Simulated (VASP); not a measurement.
# Li (Im-3m) in VASP: single point with r2SCAN

Aim: the single point of Li with r2SCAN.

Program: VASP 6.6.1. These are calculated values, not measurements. Logs are shortened: lines on timing, memory, paths and dates and some standing lists are left out, and cuts for length are marked.

## Step 1: The cell of the first run

It takes space group Im-3m (No. 229, cubic). The conventional cell has a = 3.518 Å, b = 3.518 Å, c = 3.518 Å, α = 90.00°, β = 90.00°, γ = 90.00°. Within 4.0 Å of Li (site symmetry m-3m) lie 14 Li at 3.05 to 3.52 Å.

## Step 2: Single point, r2SCAN

Input file POSCAR:

```
Li
1.0
   -1.7591926200      1.7591926200      1.7591926200
    1.7591926200     -1.7591926200      1.7591926200
    1.7591926200      1.7591926200     -1.7591926200
Li
1
Direct
    0.0000000000      0.0000000000      0.0000000000
```

Input file INCAR.step1:

```
PREC     = Accurate       # precision mode
ENCUT    = 520            # plane-wave cutoff, eV
ISMEAR   = -1             # smearing method
SIGMA    = 0.1            # smearing width, eV
LREAL    = False          # projectors in reciprocal space
LASPH    = True           # aspherical terms in the spheres
NELM     = 80             # most SCF steps
NBANDS   = 8              # bands
GGA      = PE             # functional
ALGO     = Normal         # electronic algorithm
EDIFF    = 1E-4           # SCF threshold, eV
LWAVE    = True           # write WAVECAR
LCHARG   = False          # write CHGCAR
```

Input file INCAR.step2:

```
PREC     = Accurate       # precision mode
ENCUT    = 520            # plane-wave cutoff, eV
EDIFF    = 1E-6           # SCF threshold, eV
ISMEAR   = -1             # smearing method
SIGMA    = 0.1            # smearing width, eV
LREAL    = False          # projectors in reciprocal space
LASPH    = True           # aspherical terms in the spheres
NELM     = 80             # most SCF steps
ALGO     = Normal         # electronic algorithm
ISIF     = 2              # what is computed and relaxed
LWAVE    = False          # write WAVECAR
LCHARG   = False          # write CHGCAR
METAGGA  = R2SCAN         # meta-GGA
LMIXTAU  = True         
NBANDS   = 8              # bands
ISTART   = 1
```

Input file KPOINTS:

```
Automatic mesh
0
Gamma
  13 13 13
```

Potentials or basis: VASP PAW PBE potentials, release 64 (Li_sv).

Started as:

```bash
> cat potpaw_PBE.64/Li_sv/POTCAR > POTCAR
> cp INCAR.step1 INCAR
> mpirun -np 1 vasp_std > vasp.out
> cp INCAR.step2 INCAR
> mpirun -np 1 vasp_std > vasp.out
```

OUTCAR:

```text
PREC = Accurate
   ENCUT = 520
   EDIFF = 1E-6
   ISMEAR = -1
   LREAL = False
   LASPH = True
   NELM = 80
   ISIF = 2
   METAGGA = R2SCAN
   ISTART = 1

 ion  position               nearest neighbor table
   1  0.000  0.000  0.000-

  LATTYP: Found a body centered cubic cell.
 ALAT       =     3.5183852400

  Lattice vectors:

 A1 = (  -1.7591926200,   1.7591926200,   1.7591926200)
 A2 = (   1.7591926200,  -1.7591926200,   1.7591926200)
 A3 = (   1.7591926200,   1.7591926200,  -1.7591926200)

Analysis of symmetry for initial positions (statically):
=====================================================================
 Subroutine PRICEL returns:
 Original cell was already a primitive cell.

 Routine SETGRP: Setting up the symmetry group for a
 body centered cubic supercell.

 Subroutine GETGRP returns: Found 48 space group operations
 (whereof 48 operations were pure point group operations)
 out of a pool of 48 trial point group operations.

The static configuration has the point symmetry O_h .

Analysis of symmetry for dynamics (positions and initial velocities):
=====================================================================
 Subroutine PRICEL returns:
 Original cell was already a primitive cell.

 Routine SETGRP: Setting up the symmetry group for a
 body centered cubic supercell.

 Subroutine GETGRP returns: Found 48 space group operations
 (whereof 48 operations were pure point group operations)
 out of a pool of 48 trial point group operations.

The dynamic configuration has the point symmetry O_h .

 Subroutine INISYM returns: Found 48 space group operations
 (whereof 48 operations are pure point group operations),
 and found     1 'primitive' translations

----------------------------------------------------------------------------------------

                                     Primitive cell

  volume of cell :      21.7771

  direct lattice vectors                    reciprocal lattice vectors
    -1.759192620  1.759192620  1.759192620     0.000000000  0.284221292  0.284221292
     1.759192620 -1.759192620  1.759192620     0.284221292  0.000000000  0.284221292
     1.759192620  1.759192620 -1.759192620     0.284221292  0.284221292  0.000000000

  length of vectors
     3.047010998  3.047010998  3.047010998     0.401949606  0.401949606  0.401949606

  position of ions in fractional coordinates (direct lattice)
     0.000000000  0.000000000  0.000000000

[... 70 lines left out ...]
   LNONCOLLINEAR =      F non collinear calculations
   LSORBIT =      F    spin-orbit coupling
   LASPH  =      T    aspherical Exc in radial PAW
   ENCUT  =  520.0 eV  38.22 Ry    6.18 a.u.   5.67  5.67  5.67*2*pi/ulx,y,z
   NELM   =     80;   NELMIN=  2; NELMDL=  0     # of ELM steps
   EDIFF  = 0.1E-05   stopping-criterion for ELM
   LREAL  =      F    real-space projection
   EDIFFG = 0.1E-04   stopping-criterion for IOM
   NSW    =      0    number of steps for IOM
   IBRION =     -1    ionic relax: 0-MD 1-quasi-New 2-CG
   NFREE  =      0    steps in history (QN), initial steepest desc. (CG)
   ISIF   =      2    stress and relaxation
   ISYM   =      2    0-nonsym 1-usesym 2-fastsym
   POTIM  = 0.5000    time-step for ionic-motion
   TEBEG  =    0.0;   TEEND  =   0.0 temperature during run
   PSTRESS=    0.0 pullay stress
   NELECT =       3.0000    total number of electrons
   NUPDOWN=      -1.0000    fix difference up-down
   EMIN   =  10.00;   EMAX   =-10.00  energy-range for DOS
   EFERMI =   0.00;   METHOD = LEGACY
   ISMEAR =    -1;   SIGMA  =   0.10  broadening in eV -4-tet -1-fermi 0-gaus
   EFERMI_NEDOS =   21; number of points for ismear=-14 and -15
   IALGO  =     38    algorithm
   IMIX   =      4    mixing-type and parameters
     AMIX     =   0.40;   BMIX     =  1.00
     AMIX_MAG =   1.60;   BMIX_MAG =  1.00
  volume/ion in A,a.u.               =      21.78       146.96
  Fermi-wavevector in a.u.,A,eV,Ry     =   0.845503  1.597769  9.726471  0.714875
  Thomas-Fermi vector in A             =   1.960702
   LORBIT       =      0    0 simple, 1 ext, 2 COOP (PROOUT), +10 PAW based schemes
   METAGGA = R2SCAN    functional components
   LHFCALC =     F    Hartree Fock is set to
   AEXX    =    0.0000 exact exchange contribution
   IVDW    =     0    specifies the selected vdW correction
   LEPSILON=     F    determine dielectric tensor
   LRPA    =     F    only Hartree local field effects (RPA)
 non-spin polarized calculation
  energy-cutoff  :      520.00
  volume of cell :       21.78
 maximum number of plane-waves:       603
   NGX = 11   NGY = 11   NGZ = 11

 number of electron       2.9999993 magnetization

 Free energy of the ion-electron system (eV)
  ---------------------------------------------------
  ext. energy  EPLUGINS =         0.00000000
  ---------------------------------------------------
  free energy    TOTEN  =        -2.38912087 eV

  energy without entropy =       -2.37458324  energy(sigma->0) =       -2.38185206

 E-fermi :   0.4952     XC(G=0):  -7.2652

 val. band max:        0.4830660042   @ k =  -0.3846   0.4615   0.0769
 cond. band min:       0.5476418087   @ k =   0.4615   0.0000   0.0000
 fundamental gap:      0.0645758045
 Fermi energy:         0.4952249944

 k-point     1 :       0.0000    0.0000    0.0000
  band No.  band energies     occupation
      1     -47.8037      2.00000
      2      -3.2938      2.00000
      3      16.0033      0.00000
      4      16.0044      0.00000
      5      16.0044      0.00000
      6      20.0803      0.00000
      7      20.0805      0.00000
      8      20.0805      0.00000
[... 243 lines left out ...]
 k-point    24 :       0.2308    0.0769    0.0769
  band No.  band energies     occupation
      1     -47.7924      2.00000
      2      -1.1726      2.00000
      3       7.7438      0.00000
      4      10.8243      0.00000
      5      11.4978      0.00000
      6      18.3529      0.00000
      7      19.0648      0.00000
      8      22.0187      0.00000

 [... further k-points ...]
[... 5 lines left out ...]
  --------------------------------------------------------------------------------------
  -------------------------------------------------------------------------------------
  Total       -0.0507230     -0.0507230     -0.0507230      0.0000000      0.0000000     -0.0000000
  in kB       -3.7317773     -3.7317773     -3.7317773      0.0000000      0.0000000     -0.0000000
  external PRESSURE =      -3.7317773 kB  Pullay stress =       0.0000000 kB

 VOLUME and BASIS-vectors are now :
 -----------------------------------------------------------------------------
  energy-cutoff  :      520.00
  volume of cell :       21.78
      direct lattice vectors                 reciprocal lattice vectors
    -1.759192620  1.759192620  1.759192620     0.000000000  0.284221292  0.284221292
     1.759192620 -1.759192620  1.759192620     0.284221292  0.000000000  0.284221292
     1.759192620  1.759192620 -1.759192620     0.284221292  0.284221292  0.000000000

 POSITION                                       TOTAL-FORCE (eV/Angst)
 -----------------------------------------------------------------------------------
      0.00000      0.00000      0.00000         0.000000      0.000000      0.000000
 -----------------------------------------------------------------------------------
    total drift:                                0.000000      0.000000     -0.000000

  FREE ENERGIE OF THE ION-ELECTRON SYSTEM (eV)
  ---------------------------------------------------
  free  energy   TOTEN  =        -2.3891208728 eV

  energy  without entropy=       -2.3745832446  energy(sigma->0) =       -2.38185206
```

OSZICAR.step1:

```text
N       E                     dE             d eps       ncg     rms          rms(c)
DAV:   1    -0.743906671227E-01   -0.74391E-01   -0.67056E+02  1368   0.254E+02
DAV:   2    -0.188555991613E+01   -0.18112E+01   -0.17713E+01  1968   0.344E+01
DAV:   3    -0.191039407841E+01   -0.24834E-01   -0.24817E-01  1456   0.318E+00
DAV:   4    -0.191078311040E+01   -0.38903E-03   -0.38903E-03  2008   0.347E-01
DAV:   5    -0.191078632817E+01   -0.32178E-05   -0.32178E-05  1496   0.217E-02    0.260E-01
DAV:   6    -0.190961168926E+01    0.11746E-02   -0.27721E-04  2224   0.711E-02    0.147E-01
DAV:   7    -0.190901321144E+01    0.59848E-03   -0.63817E-04  2168   0.101E-01    0.264E-02
DAV:   8    -0.190901394709E+01   -0.73565E-06   -0.64817E-06   728   0.200E-02
   1 F= -.19090139E+01 E0= -.19011417E+01  d E =-.157444E-01
```

Wall time 38 s (1 thread of Intel Xeon Platinum 8488C (Sapphire Rapids), shared host); peak memory 0.13 GiB.

Results:

| Property | Result |
| --- | --- |
| Free energy | -2.3891 eV |
| Band gap on the k mesh | zero (an odd number of electrons rules out a gap without spin polarisation) |

Caveat: the cutoff is under 1.25 times the usual one of these potentials, so pressure, stress and relaxed cells hold a basis-set (Pulay) error; the PAW data sets were made with another functional, which shifts forces and pressure a little.
